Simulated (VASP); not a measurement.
# RbCaH3 (P4/mmm) in VASP: notebook, part 2 of 2

VASP 6.6.1.

## Step 5: Single point, r2SCAN

File POSCAR:

```
RbCaH3
1.0
    4.6751513871      0.0000000000      0.0000000000
    0.0000000000      4.6751513871      0.0000000000
    0.0000000000      0.0000000000      4.3011392762
Rb Ca H
1 1 3
Direct
    0.0000000000      0.0000000000      0.0000000000
    0.5000000000      0.5000000000      0.5000000000
    0.0000000000      0.5000000000      0.5000000000
    0.5000000000      0.0000000000      0.5000000000
    0.5000000000      0.5000000000      0.0000000000
```

File INCAR.step1:

```
SYSTEM = RbCaH3
ALGO     = Normal         ! electronic algorithm
EDIFF    = 1E-4           ! SCF threshold, eV
ENCUT    = 520            ! plane-wave cutoff, eV
GGA      = PE             ! functional
ISMEAR   = 0              ! smearing method
LASPH    = .True.         ! aspherical terms in the spheres
LCHARG   = .False.        ! write CHGCAR
LREAL    = .False.        ! projectors in reciprocal space
LWAVE    = .True.         ! write WAVECAR
NBANDS   = 19             ! bands
NELM     = 80             ! most SCF steps
PREC     = Accurate       ! precision mode
SIGMA    = 0.05           ! smearing width, eV
```

File INCAR.step2:

```
SYSTEM = RbCaH3
ALGO     = Normal         ! electronic algorithm
EDIFF    = 1E-6           ! SCF threshold, eV
ENCUT    = 520            ! plane-wave cutoff, eV
ISIF     = 2              ! what is computed and relaxed
ISMEAR   = 0              ! smearing method
ISTART   = 1            
LASPH    = .True.         ! aspherical terms in the spheres
LCHARG   = .False.        ! write CHGCAR
LMIXTAU  = .True.       
LREAL    = .False.        ! projectors in reciprocal space
LWAVE    = .False.        ! write WAVECAR
METAGGA  = R2SCAN         ! meta-GGA
NBANDS   = 19             ! bands
NELM     = 80             ! most SCF steps
PREC     = Accurate       ! precision mode
SIGMA    = 0.05           ! smearing width, eV
```

File KPOINTS:

```
k-points
0
Gamma
  6 6 6
  0 0 0
```

Potentials or basis: VASP PAW PBE potentials, release 64 (Rb_sv, Ca_sv, H).

On the command line:

```sh
$ cat potpaw_PBE.64/Rb_sv/POTCAR potpaw_PBE.64/Ca_sv/POTCAR potpaw_PBE.64/H/POTCAR > POTCAR
$ cp INCAR.step1 INCAR
$ mpirun -np 1 vasp_std > vasp.out
$ cp INCAR.step2 INCAR
$ mpirun -np 1 vasp_std > vasp.out
```

OUTCAR:

```text
SYSTEM = RbCaH3
   EDIFF = 1E-6
   ENCUT = 520
   ISIF = 2
   ISMEAR = 0
   ISTART = 1
   LASPH = .True.
   LREAL = .False.
   METAGGA = R2SCAN
   NELM = 80
   PREC = Accurate

 ion  position               nearest neighbor table
   1  0.000  0.000  0.000-   3 3.18   4 3.18   3 3.18   4 3.18   3 3.18   3 3.18   4 3.18   4 3.18
                             5 3.31   5 3.31   5 3.31   5 3.31   2 3.94   2 3.94   2 3.94   2 3.94
   2  0.500  0.500  0.500-   1 3.94   1 3.94   1 3.94   1 3.94   1 3.94   1 3.94   1 3.94   1 3.94

   3  0.000  0.500  0.500-   1 3.18   1 3.18   1 3.18   1 3.18
   4  0.500  0.000  0.500-   1 3.18   1 3.18   1 3.18   1 3.18
   5  0.500  0.500  0.000-   1 3.31   1 3.31   1 3.31   1 3.31

  LATTYP: Found a simple tetragonal cell.
 ALAT       =     4.6751513871
 C/A-ratio  =     0.9200000000

  Lattice vectors:

 A1 = (   4.6751513871,   0.0000000000,   0.0000000000)
 A2 = (   0.0000000000,   4.6751513871,   0.0000000000)
 A3 = (   0.0000000000,   0.0000000000,   4.3011392762)

Analysis of symmetry for initial positions (statically):
=====================================================================
 Subroutine PRICEL returns:
 Original cell was already a primitive cell.

 Routine SETGRP: Setting up the symmetry group for a
 simple tetragonal supercell.

 Subroutine GETGRP returns: Found 16 space group operations
 (whereof 16 operations were pure point group operations)
 out of a pool of 16 trial point group operations.

The static configuration has the point symmetry D_4h.

Analysis of symmetry for dynamics (positions and initial velocities):
=====================================================================
 Subroutine PRICEL returns:
 Original cell was already a primitive cell.

 Routine SETGRP: Setting up the symmetry group for a
 simple tetragonal supercell.
[... 129 lines left out ...]
   IMIX   =      4    mixing-type and parameters
     AMIX     =   0.40;   BMIX     =  1.00
     AMIX_MAG =   1.60;   BMIX_MAG =  1.00
  volume/ion in A,a.u.               =      18.80       126.88
  Fermi-wavevector in a.u.,A,eV,Ry     =   1.008844  1.906439 13.847556  1.017767
  Thomas-Fermi vector in A             =   2.141736
   LORBIT       =      0    0 simple, 1 ext, 2 COOP (PROOUT), +10 PAW based schemes
   METAGGA = R2SCAN    functional components
   LHFCALC =     F    Hartree Fock is set to
   AEXX    =    0.0000 exact exchange contribution
   IVDW    =     0    specifies the selected vdW correction
   LEPSILON=     F    determine dielectric tensor
   LRPA    =     F    only Hartree local field effects (RPA)
 non-spin polarized calculation
 Gauss-broadening in eV      SIGMA  =   0.05
  energy-cutoff  :      520.00
  volume of cell :       94.01
 maximum number of plane-waves:      2552
 NGX is ok and might be reduce to    36
   NGX = 17   NGY = 17   NGZ = 15

 number of electron      22.0000001 magnetization

 Free energy of the ion-electron system (eV)
  ---------------------------------------------------
  ext. energy  EPLUGINS =         0.00000000
  ---------------------------------------------------
  free energy    TOTEN  =       -33.72633103 eV

  energy without entropy =      -33.72633103  energy(sigma->0) =      -33.72633103

 E-fermi :  -1.2041     XC(G=0):  -8.0981

 val. band max:       -1.5147894027   @ k =   0.5000   0.0000   0.5000
 cond. band min:       2.1994844545   @ k =   0.5000   0.0000   0.5000
 fundamental gap:      3.7142738573
 Fermi energy:        -1.2040718592

 k-point     1 :       0.0000    0.0000    0.0000
  band No.  band energies     occupation
      1     -41.5090      2.00000
      2     -27.7010      2.00000
      3     -21.6604      2.00000
      4     -21.6604      2.00000
      5     -21.6068      2.00000
      6     -11.2271      2.00000
[... 505 lines left out ...]
      6     -11.3460      2.00000
[... 11 lines left out ...]
     18       7.5520      0.00000
     19       7.7168      0.00000

 [... further k-points ...]

------------------------ aborting loop because EDIFF is reached ----------------------------------------

  FORCE on cell =-STRESS in cart. coord.  units (eV):
  Direction    XX          YY          ZZ          XY          YZ          ZX
  --------------------------------------------------------------------------------------
  -------------------------------------------------------------------------------------
  Total       -0.8945487     -0.8945487      1.3777726      0.0000000      0.0000000      0.0000000
  in kB      -15.2454315    -15.2454315     23.4808207      0.0000000      0.0000000      0.0000000
  external PRESSURE =      -2.3366808 kB  Pullay stress =       0.0000000 kB

 VOLUME and BASIS-vectors are now :
 -----------------------------------------------------------------------------
  energy-cutoff  :      520.00
  volume of cell :       94.01
      direct lattice vectors                 reciprocal lattice vectors
     4.675151387  0.000000000  0.000000000     0.213896817  0.000000000  0.000000000
     0.000000000  4.675151387  0.000000000     0.000000000  0.213896817  0.000000000
     0.000000000  0.000000000  4.301139276     0.000000000  0.000000000  0.232496540

 POSITION                                       TOTAL-FORCE (eV/Angst)
 -----------------------------------------------------------------------------------
      0.00000      0.00000      0.00000         0.000000      0.000000      0.000000
      2.33758      2.33758      2.15057         0.000000      0.000000      0.000000
      0.00000      2.33758      2.15057         0.000000      0.000000      0.000000
      2.33758      0.00000      2.15057         0.000000      0.000000      0.000000
      2.33758      2.33758      0.00000         0.000000      0.000000      0.000000
 -----------------------------------------------------------------------------------
    total drift:                                0.000000      0.000000      0.000000

  FREE ENERGIE OF THE ION-ELECTRON SYSTEM (eV)
  ---------------------------------------------------
  free  energy   TOTEN  =       -33.7263310308 eV

  energy  without entropy=      -33.7263310308  energy(sigma->0) =      -33.72633103
```

OUTCAR.step1:

```text
SYSTEM = RbCaH3
   EDIFF = 1E-4
   ENCUT = 520
   GGA = PE
   ISMEAR = 0
[... 764 lines left out ...]
      2.33758      2.33758      2.15057         0.000000      0.000000      0.000000
      0.00000      2.33758      2.15057         0.000000      0.000000      0.000000
      2.33758      0.00000      2.15057         0.000000      0.000000      0.000000
      2.33758      2.33758      0.00000         0.000000      0.000000      0.000000
 -----------------------------------------------------------------------------------
    total drift:                                0.000000      0.000000      0.000000

  FREE ENERGIE OF THE ION-ELECTRON SYSTEM (eV)
  ---------------------------------------------------
  free  energy   TOTEN  =       -14.8745465952 eV

  energy  without entropy=      -14.8745465952  energy(sigma->0) =      -14.87454660
```

Wall time 3.4 min (1 thread of Oxide Virtual Turin-like, shared host); peak memory 0.22 GiB.

What came out:

- Free energy: -33.7263 eV
- Pressure: -0.2 GPa
- Band gap on the k mesh: 3.71 eV, direct

Stress tensor (GPa, compression positive):
```
-1.52  0.00  0.00
 0.00 -1.52  0.00
 0.00  0.00  2.35
```

Caveat: the PAW data sets were made with another functional, which shifts forces and pressure a little. A k mesh can miss the band edges.

## Step 6: Overview

```tsv
cell	gap on the mesh (eV)	pressure (GPa)
a = 4.279, b = 4.279, c = 5.135 Å, 5 atoms	3.63	0.6
a = 4.940, b = 4.940, c = 3.853 Å, 5 atoms	3.54	1.6
a = 4.166, b = 4.166, c = 5.416 Å, 5 atoms	3.55	1.7
a = 4.675, b = 4.675, c = 4.301 Å, 5 atoms	3.71	-0.2
```

Alike in all rows: task single point; level r2SCAN; potentials or basis VASP PAW PBE potentials, release 64 (Rb_sv, Ca_sv, H); no spin polarisation; k mesh 6 × 6 × 6; cutoff (eV) 520; smearing gaussian 0.05 eV.

Caveats: the PAW data sets were made with another functional, which shifts forces and pressure a little.

Total energies depend on the potentials used, so only differences within one code and one set of settings carry meaning.
